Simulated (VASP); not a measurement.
# CoPdO2: convergence with the SCF solver and SCF threshold, part 2 of 4

How sensitive are energy, pressure and forces of CoPdO2 to the SCF solver and SCF threshold? The series runs use PBEsol. The start is a computed cell from the Materials Project.

VASP 6.6.1; PBEsol, spin-polarised from a ferromagnetic start (one magnetic atom a cell); plane waves and PAW (Co, Pd, O).

Still holding for the runs below: Oxides and halides of Co are often magnetic insulators, and a metal at this level, without U or exact exchange, may be an artefact.

So far. Step 3 (SCF solver: ALGO = Fast): Against the first of the series the energy stays within 0.01 meV an atom; the pressure moves by -0.10 GPa, after 18 cycles in 40 s. Step 4 (SCF solver: ALGO = VeryFast): Against the first of the series the energy stays within 0.01 meV an atom; the pressure moves by +0.03 GPa, after 24 cycles in 50 s.

## Step 5: SCF solver: ALGO = All

The input, INCAR:

```
SYSTEM = CoPdO2
PREC = Accurate
ENCUT = 520
EDIFF = 1E-06
NELM = 100
ISMEAR = -1
SIGMA = 0.05
LREAL = .FALSE.
ALGO = All
GGA = PS
NBANDS = 25
ISPIN = 2
MAGMOM = 2 0 0 0
LASPH = .TRUE.
LMAXMIX = 4
LORBIT = 11
LWAVE = .FALSE.
LCHARG = .FALSE.
KPAR = 4
ISIF = 2
```

The input, POSCAR:

```
CoPdO2
1.0
    1.4316899074      2.4797596602      0.0000000000
   -1.4316899074      2.4797596602      0.0000000000
    0.0000000000     -1.6531731068      5.9577715763
Co Pd O
1 1 2
Direct
    0.5000000000      0.5000000000      0.5000000000
    0.0000000000      0.0000000000      0.0000000000
    0.8875240000      0.8875240000      0.6625720000
    0.1124760000      0.1124760000      0.3374280000
```

The input, KPOINTS:

```
Automatic mesh
0
Gamma
9 9 9
0 0 0
```

Potentials, in the order of the species: Co, Pd and O (PBE family, release 64).

The run is started by

```bash
$ mpirun -np 4 vasp_std
```

The program printed:

```text
[... set-up lines as in an earlier step ...]
 entering main loop
       N       E                     dE             d eps       ncg     rms           ort
DAV:   1     0.242464899403E+03    0.24246E+03   -0.17222E+04  2125   0.153E+03
DAV:   2    -0.142565896938E+02   -0.25672E+03   -0.22972E+03  2125   0.332E+02
DAV:   3    -0.329237890457E+02   -0.18667E+02   -0.18089E+02  2125   0.101E+02
DAV:   4    -0.332225253741E+02   -0.29874E+00   -0.29827E+00  2125   0.128E+01
DAV:   5    -0.332297358671E+02   -0.72105E-02   -0.72097E-02  2125   0.200E+00
SDA:   6     0.166443721124E+02    0.49874E+02   -0.72097E-02  2125   0.483E+03   0.000E+00
 gam= 0.000 g(H,U,f)=  0.114E+03 0.346E+03 0.222E+02 ort(H,U,f) = 0.000E+00 0.000E+00 0.000E+00
 gam= 0.000 trial= 0.400  step=  0.0764 mean=  0.4000
  continued last = 0.119  step=  0.0996 harm=  0.1035 4th-ord=  0.0996
  continued last = 0.079  step=  0.0838 harm=  0.0760 4th-ord=  0.0838
  steps along line     -0.40000E-04   0.40000E-04   0.40000E+00   0.11852E+00   0.79012E-01
  energies along line   0.19319E-01  -0.19319E-01   0.31228E+03  -0.24477E+02  -0.35580E+02
[...]
gam= 0.556 trial= 0.431  step=  0.2775 mean=  0.4308
CGA:  21    -0.277134537935E+02   -0.42900E-04   -0.43113E-04  2125   0.176E-03   0.190E-05
 gam= 0.574 g(H,U,f)=  0.642E-04 0.107E-03 0.430E-05 ort(H,U,f) = 0.650E-05-0.294E-05-0.166E-05
 gam= 0.574 trial= 0.415  step=  0.5704 mean=  0.4155
CGA:  22    -0.277135038229E+02   -0.50029E-04   -0.50453E-04  2125   0.440E-04  -0.540E-05
 gam= 0.251 g(H,U,f)=  0.260E-04 0.178E-04 0.242E-06 ort(H,U,f) =-0.230E-04 0.181E-04-0.541E-06
 gam= 0.251 trial= 0.431  step=  0.6617 mean=  0.4310
CGA:  23    -0.277135180866E+02   -0.14264E-04   -0.14124E-04  2125   0.120E-04   0.119E-05
 gam= 0.272 g(H,U,f)=  0.811E-05 0.363E-05 0.259E-06 ort(H,U,f) =-0.571E-06 0.164E-05 0.126E-06
 gam= 0.272 trial= 0.454  step=  0.7537 mean=  0.4540
CGA:  24    -0.277135226059E+02   -0.45193E-05   -0.46422E-05  2125   0.922E-05  -0.826E-06
 gam= 0.769 g(H,U,f)=  0.219E-05 0.646E-05 0.566E-06 ort(H,U,f) =-0.502E-06-0.519E-06 0.195E-06
 gam= 0.769 trial= 0.484  step=  0.2065 mean=  0.4840
CGA:  25    -0.277135234662E+02   -0.86035E-06   -0.88669E-06  2125   0.246E-05   0.188E-06
 gam= 0.267 g(H,U,f)=  0.167E-05 0.597E-06 0.192E-06 ort(H,U,f) =-0.204E-06-0.119E-07 0.404E-06
 gam= 0.267 trial= 0.456  step=  0.5995 mean=  0.4562
 final diagonalization occupied
   1 F= -.27713523E+02 E0= -.27709143E+02  d E =-.876014E-02  mag=     0.0008
```

Run time: 43 s. Hardware: 4 MPI ranks of Intel Xeon 6975P-C (Granite Rapids), shared host; peak memory 1.8 GiB.

OUTCAR, selected parts (step 5):

```text
  Total       -2.6117797     -2.6117797     -3.0501835      0.0000000     -0.0000000      0.0000000
  in kB      -98.9178639    -98.9178639   -115.5218551      0.0000000     -0.0000000      0.0000000
  external PRESSURE =    -104.4525276 kB  Pullay stress =       0.0000000 kB

 POSITION                                       TOTAL-FORCE (eV/Angst)
 -----------------------------------------------------------------------------------
      0.00000      1.65317      2.97889         0.000000      0.000000      0.000000
      0.00000      0.00000      0.00000        -0.000000      0.000000      0.000000
      0.00000      3.30635      3.94745        -0.000000      0.000000     -0.211686
      0.00000      0.00000      2.01032        -0.000000     -0.000000      0.211686
 -----------------------------------------------------------------------------------
    total drift:                               -0.000000      0.000000     -0.000000

  FREE ENERGIE OF THE ION-ELECTRON SYSTEM (eV)
  ---------------------------------------------------
  free  energy   TOTEN  =       -27.7135234662 eV

  energy  without entropy=      -27.7047633288  energy(sigma->0) =      -27.70914340

 magnetization (x)
# of ion       s       p       d       tot
------------------------------------------
    1        0.000   0.000   0.000   0.000
    2       -0.000  -0.000   0.001   0.000
    3        0.000   0.000   0.000   0.000
    4        0.000   0.000   0.000   0.000
--------------------------------------------------
tot          0.000   0.000   0.001   0.001

[... 2 parts as in an earlier step ...]

[... 1 further part left out ...]
[key lines of the parts left out:]
E-fermi :   7.4128
```

Against the first of the series the energy stays within 0.01 meV an atom; the pressure moves by -0.02 GPa, after 25 cycles in 43 s.

## Step 6: SCF solver: ALGO = Damped

INCAR: that of step 5 with these lines changed.

```diff
@@ -8,3 +8,3 @@
 LREAL = .FALSE.
-ALGO = All
+ALGO = Damped
 GGA = PS
```

POSCAR is that of step 5.

KPOINTS is that of step 5.

The run is started by

```bash
$ mpirun -np 4 vasp_std
```

The program printed:

```text
[... set-up lines as in an earlier step ...]
 entering main loop
       N       E                     dE             d eps       ncg     rms           ort
DAV:   1     0.386837245261E+03    0.38684E+03   -0.15446E+04  2125   0.153E+03
DAV:   2     0.432253021892E+02   -0.34361E+03   -0.30651E+03  2125   0.416E+02
DAV:   3    -0.222838878393E+02   -0.65509E+02   -0.60225E+02  2125   0.178E+02
DAV:   4    -0.314839375618E+02   -0.92000E+01   -0.87997E+01  2125   0.706E+01
[...]
DMP:  98     0.183097084428E+03   -0.13624E+03   -0.69801E+03  2125   0.257E+04  -0.216E+04
DMP:  99     0.121478301698E+03   -0.61619E+02   -0.48698E+03  2125   0.173E+04  -0.133E+04
DMP: 100     0.395483330989E+02   -0.81930E+02   -0.26173E+03  2125   0.982E+03  -0.857E+03
 final diagonalization occupied
 -----------------------------------------------------------------------------
|                                                                             |
|           W    W    AA    RRRRR   N    N  II  N    N   GGGG   !!!           |
|           W    W   A  A   R    R  NN   N  II  NN   N  G    G  !!!           |
|           W    W  A    A  R    R  N N  N  II  N N  N  G       !!!           |
|           W WW W  AAAAAA  RRRRR   N  N N  II  N  N N  G  GGG   !            |
|           WW  WW  A    A  R   R   N   NN  II  N   NN  G    G                |
|           W    W  A    A  R    R  N    N  II  N    N   GGGG   !!!           |
|                                                                             |
|     The electronic self-consistency was not achieved in the given           |
|     number of steps (NELM). The forces and other quantities evaluated       |
|     might not be reliable so examine the results carefully. If you find     |
|     spurious results, we suggest increasing NELM, if you were close to      |
|     convergence or switching to a different ALGO or adjusting the           |
|     density mixing parameters otherwise.                                    |
|                                                                             |
 -----------------------------------------------------------------------------

   1 F= 0.39548333E+02 E0= 0.39553075E+02  d E =-.948362E-02  mag=     0.0458
```

Elapsed: 2 min, on 4 MPI ranks; peak memory 1.8 GiB.

OUTCAR, selected parts (step 6):

```text
 spin component 1
 k-point     1 :       0.0000    0.0000    0.0000
  band No.  band energies     occupation
    ...
     12      14.6960      1.00000
     13      16.5513      1.00000
     14      17.6820      1.00000
     15      34.9169      1.00000
     16      31.6742      0.99944
     17      22.0517      0.00000
     18      24.8463      0.00000
     19      41.1428      0.00000
     20      34.0163      0.00000
     21      26.9530      0.00000
    ...

 k-point     2 :       0.1111    0.0000   -0.0000
  band No.  band energies     occupation
    ...
     11      13.7376      1.00000
     12      16.8863      1.00000
     13      19.2094      1.00000
     14      21.4636      1.00000
     15      32.1469      0.97407
     16      35.8145      0.00000
     17      32.6442      0.00000
     18      24.3034      0.00000
     19      23.4412      0.00000
     20      33.4267      0.00000
    ...

  Total      -11.6578081    -11.6578081   -156.9247127     -0.0000000     -0.0000000      0.0000000
  in kB     -441.5247851   -441.5247851  -5943.3256434     -0.0000000     -0.0000000      0.0000000
  external PRESSURE =   -2275.4584045 kB  Pullay stress =       0.0000000 kB

 POSITION                                       TOTAL-FORCE (eV/Angst)
 -----------------------------------------------------------------------------------
      0.00000      1.65317      2.97889         0.000000      0.000000      0.000000
      0.00000      0.00000      0.00000        -0.000000      0.000000      0.000000
      0.00000      3.30635      3.94745        -0.000000      0.000000    175.213714
      0.00000      0.00000      2.01032        -0.000000     -0.000000   -175.213714
 -----------------------------------------------------------------------------------
    total drift:                               -0.000000      0.000000     -0.000000

  FREE ENERGIE OF THE ION-ELECTRON SYSTEM (eV)
  ---------------------------------------------------
  free  energy   TOTEN  =        39.5483330989 eV

  energy  without entropy=       39.5578167188  energy(sigma->0) =       39.55307491

 magnetization (x)
# of ion       s       p       d       tot
------------------------------------------
    1       -0.001   0.001   0.010   0.011
    2        0.003   0.004  -0.002   0.005
    3       -0.002   0.010   0.000   0.008
    4       -0.002   0.010   0.000   0.008
--------------------------------------------------
tot         -0.001   0.024   0.008   0.031

[... 8 parts as in an earlier step ...]

[... 16 further parts left out ...]
[key lines of the parts left out:]
E-fermi :  11.9231
```

EDIFF was not reached within NELM cycles, so the run counts as unconverged.

## Step 7: SCF solver: AMIX = 0.1, BMIX = 0.01

INCAR: that of step 6 with these lines changed.

```diff
@@ -8,3 +8,3 @@
 LREAL = .FALSE.
-ALGO = Damped
+ALGO = Normal
 GGA = PS
@@ -20 +20,3 @@
 ISIF = 2
+AMIX = 0.1
+BMIX = 0.01
```

POSCAR is that of step 6.

KPOINTS is that of step 6.

The run is started by

```bash
$ mpirun -np 4 vasp_std
```

The program printed:

```text
[... set-up lines as in an earlier step ...]
 entering main loop
       N       E                     dE             d eps       ncg     rms          rms(c)
[... 5 cycles as in an earlier step ...]
DAV:   6    -0.317169206953E+02    0.15128E+01   -0.33427E+01 11308   0.462E+01    0.337E+01
DAV:   7    -0.283089457723E+02    0.34080E+01   -0.93962E+00 12093   0.313E+01    0.180E+01
DAV:   8    -0.277538365751E+02    0.55511E+00   -0.13078E+00 11609   0.191E+01    0.127E+01
DAV:   9    -0.278096394002E+02   -0.55803E-01   -0.29609E-01 11253   0.569E+00    0.935E+00
[...]
DAV:  18    -0.277135221772E+02   -0.19368E-05   -0.18840E-06  7269   0.143E-02    0.210E-02
DAV:  19    -0.277135244453E+02   -0.22681E-05   -0.16272E-06  6117   0.204E-02    0.109E-02
DAV:  20    -0.277135248068E+02   -0.36156E-06   -0.70203E-07  4642   0.809E-03
   1 F= -.27713525E+02 E0= -.27709144E+02  d E =-.876147E-02  mag=     0.0001
```

Elapsed: 39 s, on 4 MPI ranks; peak memory 1.2 GiB.

Parts of OUTCAR (step 7):

```text
  Total       -2.6128320     -2.6128320     -3.0455673      0.0000000     -0.0000000      0.0000000
  in kB      -98.9577165    -98.9577165   -115.3470202      0.0000000     -0.0000000      0.0000000
  external PRESSURE =    -104.4208177 kB  Pullay stress =       0.0000000 kB

 POSITION                                       TOTAL-FORCE (eV/Angst)
 -----------------------------------------------------------------------------------
      0.00000      1.65317      2.97889         0.000000     -0.000000      0.000000
      0.00000      0.00000      0.00000         0.000000     -0.000000      0.000000
      0.00000      3.30635      3.94745         0.000000     -0.000000     -0.208882
      0.00000      0.00000      2.01032         0.000000      0.000000      0.208882
 -----------------------------------------------------------------------------------
    total drift:                               -0.000000      0.000000     -0.000000

  FREE ENERGIE OF THE ION-ELECTRON SYSTEM (eV)
  ---------------------------------------------------
  free  energy   TOTEN  =       -27.7135248068 eV

  energy  without entropy=      -27.7047633359  energy(sigma->0) =      -27.70914407

 magnetization (x)
# of ion       s       p       d       tot
------------------------------------------
    1        0.000   0.000   0.000   0.000
    2       -0.000  -0.000   0.000   0.000
    3        0.000  -0.000   0.000  -0.000
    4        0.000  -0.000   0.000  -0.000
--------------------------------------------------
tot          0.000  -0.000   0.000   0.000

[... 2 parts as in an earlier step ...]

[... 1 further part left out ...]
[key lines of the parts left out:]
E-fermi :   7.4126
```

Against the first of the series the energy stays within 0.01 meV an atom; the pressure moves by -0.02 GPa, after 20 cycles in 39 s.

## Step 8: SCF solver: AMIX = 0.8

INCAR: that of step 7 with these lines changed.

```diff
@@ -20,3 +20,2 @@
 ISIF = 2
-AMIX = 0.1
-BMIX = 0.01
+AMIX = 0.8
```

POSCAR is that of step 7.

KPOINTS is that of step 7.

The run is started by

```bash
$ mpirun -np 4 vasp_std
```

The program printed:

```text
[... set-up lines as in an earlier step ...]
 entering main loop
       N       E                     dE             d eps       ncg     rms          rms(c)
[... 5 cycles as in an earlier step ...]
DAV:   6    -0.117302743474E+03   -0.84073E+02   -0.40631E+02 10888   0.276E+02    0.119E+02
DAV:   7    -0.669471170654E+02    0.50356E+02   -0.43596E+01 11450   0.853E+01    0.610E+01
DAV:   8    -0.488362509199E+02    0.18111E+02   -0.91690E+01 12015   0.153E+02    0.438E+01
DAV:   9    -0.306659658657E+02    0.18170E+02   -0.59595E+01 12494   0.649E+01    0.186E+01
[...]
DAV:  18    -0.277135324467E+02   -0.12225E-03   -0.13730E-04  8980   0.111E-01    0.679E-02
DAV:  19    -0.277135294927E+02    0.29540E-05   -0.22838E-05 10604   0.631E-02    0.494E-02
DAV:  20    -0.277135296076E+02   -0.11485E-06   -0.66441E-06  9912   0.234E-02
   1 F= -.27713530E+02 E0= -.27709162E+02  d E =-.873605E-02  mag=     0.0019
```

It took 36 s on 4 MPI ranks; peak memory 1.1 GiB; 2.3 min of CPU time.

OUTCAR, selected parts (step 8):

```text
  Total       -2.5061815     -2.5061815     -2.9163308     -0.0000000     -0.0000000      0.0000000
  in kB      -94.9184650    -94.9184649   -110.4523536     -0.0000000     -0.0000000      0.0000000
  external PRESSURE =    -100.0964278 kB  Pullay stress =       0.0000000 kB

 POSITION                                       TOTAL-FORCE (eV/Angst)
 -----------------------------------------------------------------------------------
      0.00000      1.65317      2.97889        -0.000000      0.000000      0.000000
      0.00000      0.00000      0.00000         0.000000     -0.000000      0.000000
      0.00000      3.30635      3.94745         0.000000     -0.000000     -0.207158
      0.00000      0.00000      2.01032         0.000000      0.000000      0.207158
 -----------------------------------------------------------------------------------
    total drift:                               -0.000000      0.000000     -0.000000

  FREE ENERGIE OF THE ION-ELECTRON SYSTEM (eV)
  ---------------------------------------------------
  free  energy   TOTEN  =       -27.7135296076 eV

  energy  without entropy=      -27.7047935605  energy(sigma->0) =      -27.70916158

 magnetization (x)
# of ion       s       p       d       tot
------------------------------------------
    1        0.000  -0.000   0.001   0.001
    2        0.000   0.000  -0.000   0.000
    3        0.000  -0.000   0.000  -0.000
    4        0.000  -0.000   0.000  -0.000
--------------------------------------------------
tot          0.000  -0.000   0.001   0.001

[... 2 parts as in an earlier step ...]

[... 1 further part left out ...]
[key lines of the parts left out:]
E-fermi :   7.4121
```

Against the first of the series the energy stays within 0.01 meV an atom; the pressure moves by +0.42 GPa, after 20 cycles in 36 s.

(Continued in part 3 of 4.)

[Lines on the potential files, build, host, timing and source positions are cut from VASP's logs without a mark.]

[Logs are printed without paths, hosts, clocks, repeated set-up lines and the standing remarks that a program may print on its own settings, such as how far it seeks lower states.]

[Hosts, paths, dates, database ids (printed as entryN), source tags and the programs' standing remarks are cut or masked in the printed files.]

[A measured line is paired with the nearest computed mode of its activity, which favours agreement.]

[In band tables of VASP the shares of atoms and orbitals are scaled to a sum of 1 inside the atoms' spheres.]
